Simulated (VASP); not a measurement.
# Ta2O5: excitons from the Bethe-Salpeter equation, part 2 of 5

Wanted: the lowest vertical excitons of Ta2O5 and its absorption. The cell has space group Pmmm. The start is a cell from a database of measured crystal structures.

VASP 6.6.1, plane waves and PAW; the level of theory is named at each step.

So far. Step 2 (Ground state): The cell has a gap of 0.114 eV on mesh and path and a pressure of -5.3 GPa, which holds the misfit of the given cell and coordinates with this functional, and any error of cutoff, mesh and data sets. Spin-orbit coupling is left out, which can shift or reorder these edges. Forces of up to 0.83 eV/Å remain in these settings.

## 3. Empty bands

Level of this step: LDA; plane waves and PAW (Ta_sv_GW, O_GW) (VASP).

The next step needs empty bands that the ground-state run didn't converge, so the Hamiltonian is diagonalised exactly for NBANDS bands, in a single step. LOPTICS writes the k-derivatives of the orbitals (WAVEDER), which give the long-wavelength limit of the screening.

Input file INCAR:

```
SYSTEM = Ta2O5
PREC = Accurate
ENCUT = 440
ISMEAR = 0
SIGMA = 0.01
LREAL = .FALSE.
GGA = CA
NBANDS = 208
LASPH = .TRUE.
ALGO = Exact
NELM = 1
LWAVE = .TRUE.
LCHARG = .FALSE.
LOPTICS = .TRUE.
NEDOS = 1000
CSHIFT = 0.1
```

Input file POSCAR:

```
Ta2O5
1.0
    3.6770000000      0.0000000000      0.0000000000
    0.0000000000      3.8970000000      0.0000000000
    0.0000000000      0.0000000000      6.2170000000
Ta O
2 5
Direct
    0.5000000000      0.0000000000      0.5000000000
    0.0000000000      0.0000000000      0.0000000000
    0.0000000000      0.0000000000      0.3190000000
    0.0000000000      0.0000000000      0.6810000000
    0.5000000000      0.5000000000      0.5000000000
    0.5000000000      0.0000000000      0.0000000000
    0.0000000000      0.5000000000      0.0000000000
```

Input file KPOINTS:

```
Automatic mesh
0
Gamma
6 6 4
0 0 0
```

The projector-augmented-wave data sets are Ta_sv_GW and O_GW (LDA family, release 64).

Launch:

```bash
mpirun -np 8 vasp_std
```

The program printed:

```text
[banner, memory and clock lines left out]
running    8 mpi-ranks, on    1 nodes
 distrk:  each k-point on    8 cores,    1 groups
 distr:  one band on    1 cores,    8 groups

 POSCAR found type information on POSCAR TaO
 POSCAR found :  2 types and       7 ions
 [... a notice as in an earlier step ...]

 LDA part: xc-table for (Slater(with rela. corr.)+CA(PZ))
 , standard interpolation
 found WAVECAR, reading the header
  number of bands has changed, file:    35 present:   208
  trying to continue reading WAVECAR, but it might fail
 POSCAR, INCAR and KPOINTS ok, starting setup
 FFT: planning ... GRIDC
 FFT: planning ... GRID_SOFT
 FFT: planning ... GRID
 reading WAVECAR
 random initialization beyond band           35
 the WAVECAR file was read successfully
 initial charge from wavefunction
 entering main loop
       N       E                     dE             d eps       ncg     rms          rms(c)
DIA:   1    -0.769658815599E+02   -0.76966E+02    0.00000E+00     0   0.000E+00
   1 F= -.76965882E+02 E0= -.76965882E+02  d E =-.661814E-13
 writing wavefunctions
 optical routines
 imaginary and real dielectric function
 recalculating local potential from charge density
 direction            1
 direction            2
 direction            3
```

The job ended after 4.3 min (8 MPI ranks of AMD EPYC 7R43, shared host; peak memory 4.7 GiB).

From OUTCAR (step 3):

```text
The static configuration has the point symmetry D_2h.

 Found     48 irreducible k-points:

   k-points           NKPTS =     48   k-points in BZ     NKDIM =     48   number of bands    NBANDS=    208

   NELECT =      56.0000    total number of electrons

 E-fermi :   4.3831

 k-point     1 :       0.0000    0.0000    0.0000
  band No.  band energies     occupation
    ...
     24       2.3935      2.00000
     25       2.7192      2.00000
     26       3.3820      2.00000
     27       3.4721      2.00000
     28       3.6547      2.00000
     29       4.5166      0.00000
     30       4.9744      0.00000
     31       5.3701      0.00000
     32       6.3673      0.00000
     33       6.5561      0.00000
    ...

 k-point     2 :       0.1667    0.0000    0.0000
  band No.  band energies     occupation
    ...
     24       1.6805      2.00000
     25       2.4224      2.00000
     26       3.2773      2.00000
     27       3.2957      2.00000
     28       3.3506      2.00000
     29       4.8265      0.00000
     30       5.1626      0.00000
     31       5.4672      0.00000
     32       7.3495      0.00000
     33       7.5958      0.00000
    ...

  Total       -2.9437372     -8.1855313      2.2284535      0.0000000      0.0000000      0.0000000
  in kB      -52.9425324   -147.2151665     40.0782966      0.0000000      0.0000000      0.0000000
  external PRESSURE =     -53.3598008 kB  Pullay stress =       0.0000000 kB

 POSITION                                       TOTAL-FORCE (eV/Angst)
 -----------------------------------------------------------------------------------
      1.83850      0.00000      3.10850         0.000000      0.000000      0.000000
      0.00000      0.00000      0.00000         0.000000      0.000000      0.000000
      0.00000      0.00000      1.98322         0.000000      0.000000      0.833085
      0.00000      0.00000      4.23378         0.000000      0.000000     -0.833085
      1.83850      1.94850      3.10850         0.000000      0.000000      0.000000
      1.83850      0.00000      0.00000         0.000000      0.000000      0.000000
      0.00000      1.94850      0.00000         0.000000      0.000000      0.000000
 -----------------------------------------------------------------------------------
    total drift:                                0.000000     -0.000000      0.000000

  FREE ENERGIE OF THE ION-ELECTRON SYSTEM (eV)
  ---------------------------------------------------
  free  energy   TOTEN  =       -76.9658815599 eV

  energy  without entropy=      -76.9658815599  energy(sigma->0) =      -76.96588156

 plasma frequency squared (from intraband transitions) (eV^2)
  --------------------------------------------------------------------------------------
       0.000      -0.000       0.000
      -0.000       0.000       0.000
       0.000       0.000       0.000

[... 7 parts as in an earlier step ...]

[... 5 further parts left out ...]
```

The gap is read on the k-mesh alone, so it is an upper bound where the band edges lie off the mesh.

Numbers from this step:

```yaml
gap_on_the_k_mesh: 0.1142 eV
least_direct_gap_on_the_k_mesh: 0.2450 eV
```

WAVECAR now holds 208 bands for 56 electrons. Its independent-particle dielectric tensor has xx, yy, zz = 7.3, 9.8, 6.3 on this mesh, which isn't tested for convergence in mesh or bands and lacks local fields.

(Part 2 of 5 ends here.)

[Lines on the potential files, build, host, timing and source positions are cut from VASP's logs without a mark.]

[Logs are printed without paths, hosts, clocks, repeated set-up lines and the standing remarks that a program may print on its own settings, such as how far it seeks lower states.]

[Hosts, paths, dates, database ids (printed as entryN), source tags and the programs' standing remarks are cut or masked in the printed files.]

[Pressures printed for these runs are not shown converged in the cutoff: they can be off by several GPa and have the wrong sign.]

[In band tables of VASP the shares of atoms and orbitals are scaled to a sum of 1 inside the atoms' spheres.]
